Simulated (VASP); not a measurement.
# HgS: electric field gradients, part 3 of 4

Wanted: the field gradients at the nuclei of HgS. The cell has space group P3_221, a computed entry that need not be the common form of this compound. The start is a computed cell from the Materials Project.

VASP 6.6.1, plane waves and PAW; the level of theory is named at each step.

So far. Step 2 (Relaxation): At PBEsol, with these data sets, the largest force is down to 0.0039 eV/Å. Step 3 (Local probes at LDA): The largest gradient is -781.0 V/Å², at Hg1.

## (4) Local probes at PBE

This step: PBE; plane waves and PAW (Hg, S) (VASP 6.6.1).

Field gradients probe the charge near the nuclei, so LASPH is on and the cutoff is at least 1.4 times the default of the data sets; this run is at PBE.

Input file INCAR:

```
SYSTEM = HgS
PREC = Accurate
ENCUT = 400
EDIFF = 1E-07
NELM = 100
ISMEAR = -1
SIGMA = 0.05
LREAL = .FALSE.
ALGO = Normal
GGA = PE
NBANDS = 33
LORBIT = 11
LWAVE = .FALSE.
LCHARG = .FALSE.
KPAR = 2
LEFG = .TRUE.
ICORELEVEL = 1
LASPH = .TRUE.
```

Input file POSCAR:

```
HgS
1.0
    4.4307081365      0.0000000000      0.0000000000
   -2.2153540683      3.8371058030      0.0000000000
    0.0000000000      0.0000000000      9.7455910000
Hg S
3 3
Direct
    0.2310625660      0.0000000000      0.6666666700
    0.7689374340      0.7689374340      0.0000000000
    0.0000000000      0.2310625660      0.3333333300
    0.5525781370      0.0000000000      0.1666666700
    0.4474218630      0.4474218630      0.5000000000
    0.0000000000      0.5525781370      0.8333333300
```

Input file KPOINTS:

```
Automatic mesh
0
Gamma
9 9 4
0 0 0
```

PAW data sets: Hg and S (PBE family, release 64).

The run is started by

```sh
$ mpirun -np 2 vasp_std
```

Output:

```text
[banner, memory and clock lines left out]
running    2 mpi-ranks, on    1 nodes
 distrk:  each k-point on    1 cores,    2 groups
 distr:  one band on    1 cores,    1 groups

 POSCAR found type information on POSCAR HgS
 POSCAR found :  2 types and       6 ions
 LDA part: xc-table for (Slater+PW92), standard interpolation
 POSCAR, INCAR and KPOINTS ok, starting setup
 FFT: planning ... GRIDC
 FFT: planning ... GRID_SOFT
 FFT: planning ... GRID
 WAVECAR not read
 entering main loop
       N       E                     dE             d eps       ncg     rms          rms(c)
DAV:   1     0.340321048217E+03    0.34032E+03   -0.21978E+04  2838   0.120E+03
DAV:   2     0.487847371295E+01   -0.33544E+03   -0.32692E+03  3204   0.317E+02
DAV:   3    -0.153156772528E+02   -0.20194E+02   -0.20076E+02  3406   0.763E+01
DAV:   4    -0.155749400753E+02   -0.25926E+00   -0.25892E+00  3204   0.891E+00
DAV:   5    -0.155796065159E+02   -0.46664E-02   -0.46648E-02  3486   0.120E+00    0.162E+01
DAV:   6    -0.136792353161E+02    0.19004E+01   -0.50120E+00  3725   0.202E+01    0.127E+01
DAV:   7    -0.136892381662E+02   -0.10003E-01   -0.16681E+00  3299   0.580E+00    0.542E+00
DAV:   8    -0.136702483961E+02    0.18990E-01   -0.18540E-01  3196   0.352E+00    0.765E-01
DAV:   9    -0.136676631113E+02    0.25853E-02   -0.26456E-02  3172   0.145E+00    0.204E-01
DAV:  10    -0.136679366434E+02   -0.27353E-03   -0.15255E-03  3225   0.214E-01    0.170E-01
DAV:  11    -0.136680666290E+02   -0.12999E-03   -0.68635E-04  3123   0.186E-01    0.528E-02
DAV:  12    -0.136680750827E+02   -0.84538E-05   -0.12131E-04  2997   0.716E-02    0.356E-02
DAV:  13    -0.136680769665E+02   -0.18838E-05   -0.73922E-06  3441   0.175E-02    0.240E-02
DAV:  14    -0.136680750363E+02    0.19303E-05   -0.65897E-06  3133   0.207E-02    0.914E-03
DAV:  15    -0.136680752420E+02   -0.20570E-06   -0.27511E-06  3330   0.862E-03    0.272E-03
DAV:  16    -0.136680751334E+02    0.10860E-06   -0.16877E-07  1791   0.293E-03    0.150E-03
DAV:  17    -0.136680750576E+02    0.75757E-07   -0.25455E-08  1488   0.968E-04
ion   1
     0.0000000    -0.0000000     9.5138551    -2.4647411    -0.0000000     4.7685643
     0.0000680    -0.0000000     9.5138549    -2.4647410    -0.0000000     4.7685643
     0.0000937    -0.0000000     9.5138548    -2.4647410    -0.0000000     4.7685642
     0.0001290    -0.0000000     9.5138546    -2.4647409    -0.0000000     4.7685641
     0.0001777    -0.0000000     9.5138541    -2.4647408    -0.0000000     4.7685638

     0.0000000    -0.0000001  -534.4352437   146.4635500     0.0000000  -280.6570095
     0.0000680    -0.0000001  -533.0979768   146.1030903     0.0000000  -279.9682614
     0.0000937    -0.0000001  -532.4511985   145.9287133     0.0000000  -279.6352237
     0.0001290    -0.0000001  -531.4596608   145.6613632     0.0000000  -279.1247118
     0.0001777    -0.0000001  -529.9462479   145.2532641     0.0000000  -278.3455752

ion   2
     0.0000000     4.1296978    -4.7569275    -2.4647411     8.2392402    -2.3842822
     0.0000680     4.1296978    -4.7569275    -2.4647410     8.2392400    -2.3842821
     0.0000937     4.1296977    -4.7569274    -2.4647410     8.2392399    -2.3842821
     0.0001290     4.1296976    -4.7569273    -2.4647409     8.2392397    -2.3842820
     0.0001777     4.1296974    -4.7569271    -2.4647408     8.2392393    -2.3842819

     0.0000000  -243.0561000   267.2176218   146.4635500  -462.8344977   140.3285046
     0.0000680  -242.4596266   266.5489884   146.1030903  -461.6763906   139.9841306
     0.0000937  -242.1712076   266.2255993   145.9287133  -461.1162642   139.8176118
     0.0001290  -241.7290912   265.7298304   145.6613632  -460.2575674   139.5623558
     0.0001777  -241.0543392   264.9731240   145.2532641  -458.9469133   139.1727875

ion   3
     0.0000000    -4.1296978    -4.7569275    -2.4647411    -8.2392402    -2.3842822
     0.0000680    -4.1296978    -4.7569275    -2.4647410    -8.2392400    -2.3842821
     0.0000937    -4.1296977    -4.7569274    -2.4647410    -8.2392399    -2.3842821
     0.0001290    -4.1296976    -4.7569273    -2.4647409    -8.2392397    -2.3842820
     0.0001777    -4.1296974    -4.7569271    -2.4647408    -8.2392393    -2.3842819

     0.0000000   243.0560998   267.2176218   146.4635500   462.8344977   140.3285046
     0.0000680   242.4596265   266.5489884   146.1030903   461.6763906   139.9841306
     0.0000937   242.1712074   266.2255993   145.9287133   461.1162642   139.8176118
     0.0001290   241.7290911   265.7298304   145.6613632   460.2575674   139.5623558
     0.0001777   241.0543391   264.9731240   145.2532641   458.9469133   139.1727875

ion   4
     0.0000000    -0.0000000    -6.1945210    -2.1123021     0.0000000    -3.9239429
     0.0000369    -0.0000000    -6.1945209    -2.1123021     0.0000000    -3.9239429
     0.0000508    -0.0000000    -6.1945209    -2.1123021     0.0000000    -3.9239429
     0.0000700    -0.0000000    -6.1945209    -2.1123021     0.0000000    -3.9239428
     0.0000964    -0.0000000    -6.1945208    -2.1123021     0.0000000    -3.9239428

     0.0000000    -0.0000000  -103.7060521   -36.6681577     0.0000000   -64.0715346
     0.0000369    -0.0000000  -103.7057539   -36.6680519     0.0000000   -64.0713507
     0.0000508    -0.0000000  -103.7055727   -36.6679877     0.0000000   -64.0712390
     0.0000700    -0.0000000  -103.7052715   -36.6678809     0.0000000   -64.0710533
     0.0000964    -0.0000000  -103.7047749   -36.6677048     0.0000000   -64.0707471

ion   5
     0.0000000    -3.3982342     3.0972605    -2.1123021    -5.3646125     1.9619714
     0.0000369    -3.3982342     3.0972605    -2.1123021    -5.3646125     1.9619714
     0.0000508    -3.3982342     3.0972605    -2.1123021    -5.3646125     1.9619714
     0.0000700    -3.3982342     3.0972604    -2.1123021    -5.3646124     1.9619714
     0.0000964    -3.3982341     3.0972604    -2.1123021    -5.3646123     1.9619714

     0.0000000   -55.4875766    51.8530261   -36.6681577   -89.8120757    32.0357673
     0.0000369   -55.4874174    51.8528769   -36.6680519   -89.8118174    32.0356753
     0.0000508   -55.4873206    51.8527863   -36.6679877   -89.8116605    32.0356195
     0.0000700   -55.4871598    51.8526358   -36.6678809   -89.8113997    32.0355266
     0.0000964   -55.4868946    51.8523875   -36.6677048   -89.8109696    32.0353735

ion   6
     0.0000000     3.3982342     3.0972605    -2.1123021     5.3646125     1.9619714
     0.0000369     3.3982342     3.0972605    -2.1123021     5.3646125     1.9619714
     0.0000508     3.3982342     3.0972605    -2.1123021     5.3646125     1.9619714
     0.0000700     3.3982342     3.0972604    -2.1123021     5.3646124     1.9619714
     0.0000964     3.3982341     3.0972604    -2.1123021     5.3646123     1.9619714

     0.0000000    55.4875766    51.8530261   -36.6681577    89.8120757    32.0357673
     0.0000369    55.4874174    51.8528769   -36.6680519    89.8118174    32.0356753
     0.0000508    55.4873206    51.8527863   -36.6679877    89.8116605    32.0356195
     0.0000700    55.4871598    51.8526358   -36.6678809    89.8113996    32.0355266
     0.0000964    55.4868946    51.8523875   -36.6677048    89.8109696    32.0353735

   1 F= -.13668075E+02 E0= -.13668075E+02  d E =-.535458E-09
```

Wall time 44 s (2 MPI ranks of Intel Xeon 6975P-C (Granite Rapids), shared host); peak memory 0.58 GiB.

Parts of OUTCAR (step 4):

```text
 Found     43 irreducible k-points:

   NELECT =      54.0000    total number of electrons

 the core state eigenenergies are
   1-  1s -83141.2174  2s -14728.8182  2p -12696.2476  3s  -3491.5773  3p  -2904.6210
       3d  -2288.3396  4s   -763.9841  4p   -571.6237  4d   -343.7304  4f    -91.0822
       5s   -113.2933  5p    -61.6310
   2-  1s -83141.2174  2s -14728.8182  2p -12696.2476  3s  -3491.5774  3p  -2904.6210
       3d  -2288.3396  4s   -763.9841  4p   -571.6237  4d   -343.7304  4f    -91.0822
       5s   -113.2933  5p    -61.6310
   3-  1s -83141.2174  2s -14728.8182  2p -12696.2476  3s  -3491.5773  3p  -2904.6210
       3d  -2288.3396  4s   -763.9841  4p   -571.6237  4d   -343.7304  4f    -91.0822
       5s   -113.2933  5p    -61.6310
   4-  1s  -2397.8372  2s   -203.8327  2p   -148.6127
   5-  1s  -2397.8371  2s   -203.8327  2p   -148.6127
   6-  1s  -2397.8372  2s   -203.8327  2p   -148.6127

 E-fermi :   1.8800

 k-point     1 :       0.0000    0.0000    0.0000
  band No.  band energies     occupation
    ...
     23      -0.3586      2.00000
     24      -0.3586      2.00000
     25       0.7669      2.00000
     26       0.8307      2.00000
     27       0.8307      2.00000
     28       2.7433      0.00000
     29       4.4177      0.00000
     30       4.4177      0.00000
     31       5.6112      0.00000
     32       5.6112      0.00000
    ...

 k-point     2 :       0.1111    0.0000    0.0000
  band No.  band energies     occupation
    ...
     23      -0.3900      2.00000
     24      -0.1843      2.00000
     25       0.5787      2.00000
     26       0.6827      2.00000
     27       0.8198      2.00000
     28       2.8799      0.00000
     29       4.5920      0.00000
     30       4.6685      0.00000
     31       5.3556      0.00000
     32       5.5601      0.00000
    ...

  Total        0.8778546      0.8778546      1.3202140     -0.0000000      0.0000000      0.0000000
  in kB        8.4888341      8.4888341     12.7664400     -0.0000000      0.0000000      0.0000000
  external PRESSURE =       9.9147028 kB  Pullay stress =       0.0000000 kB

 POSITION                                       TOTAL-FORCE (eV/Angst)
 -----------------------------------------------------------------------------------
      1.02377      0.00000      6.49706         0.009980     -0.000000      0.000000
      1.70347      2.95049      0.00000        -0.004990     -0.008643      0.000000
     -0.51189      0.88661      3.24853        -0.004990      0.008643      0.000000
      2.44831      0.00000      1.62427        -0.216528     -0.000000      0.000000
      0.99120      1.71681      4.87280         0.108264      0.187519      0.000000
     -1.22416      2.12030      8.12133         0.108264     -0.187519     -0.000000
 -----------------------------------------------------------------------------------
    total drift:                               -0.000005      0.000044     -0.000000

  FREE ENERGIE OF THE ION-ELECTRON SYSTEM (eV)
  ---------------------------------------------------
  free  energy   TOTEN  =       -13.6680750576 eV

  energy  without entropy=      -13.6680750571  energy(sigma->0) =      -13.66807506

 Electric field gradients after diagonalization (V/A^2)
 (convention: |V_zz| > |V_xx| > |V_yy|)
----------------------------------------------------------------------
 ion       V_xx      V_yy      V_zz     asymmetry (V_yy - V_xx)/ V_zz
----------------------------------------------------------------------
   1     398.924   384.365  -783.289       0.019
   2     398.922   384.366  -783.288       0.019
   3     398.924   384.365  -783.289       0.019
   4     109.289    46.920  -156.210       0.399
   5     109.290    46.920  -156.210       0.399
   6     109.289    46.920  -156.210       0.399
----------------------------------------------------------------------

 total charge
# of ion       s       p       d       tot
------------------------------------------
    1        0.809   0.338   9.342  10.489
    2        0.809   0.338   9.342  10.489
    3        0.809   0.338   9.342  10.489
    4        1.351   2.314   0.000   3.666
    5        1.351   2.314   0.000   3.666
    6        1.351   2.314   0.000   3.666
--------------------------------------------------
tot          6.481   7.958  28.026  42.465

[... 9 parts as in an earlier step ...]

[... 4 further parts left out ...]
```

Numbers from this step:

```
free energy (TOTEN) : -13.67 eV
Fermi energy        : 1.88 eV
pressure            : 0.9915 GPa
```

The two shallowest core shells; atoms whose shallowest level rounds to another's at 0.01 eV are left out. Core levels, by row:

```csv
atom,shell,level below the valence-band top (eV)
Hg1,4f,91.95
Hg1,5p,62.5
S4,2s,204.7
S4,2p,149.5
```

Electric field gradients, by row:

```csv
atom,Vxx (V/Å²),Vyy (V/Å²),Vzz (V/Å²),asymmetry
Hg1,398.9,384.4,-783.3,0.019
Hg2,398.9,384.4,-783.3,0.019
Hg3,398.9,384.4,-783.3,0.019
S4,109.3,46.92,-156.2,0.399
S5,109.3,46.92,-156.2,0.399
S6,109.3,46.92,-156.2,0.399
```

The largest gradient is -783.3 V/Å², at Hg1.

The run ends at a pressure of 0.99 GPa, with forces up to 0.22 eV/Å.

[end of part 3 of 4]

[Lines on the potential files, build, host, timing and source positions are cut from VASP's logs without a mark.]

[Logs are printed without paths, hosts, clocks, repeated set-up lines and the standing remarks that a program may print on its own settings, such as how far it seeks lower states.]

[Hosts, paths, dates, database ids (printed as entryN), source tags and the programs' standing remarks are cut or masked in the printed files.]
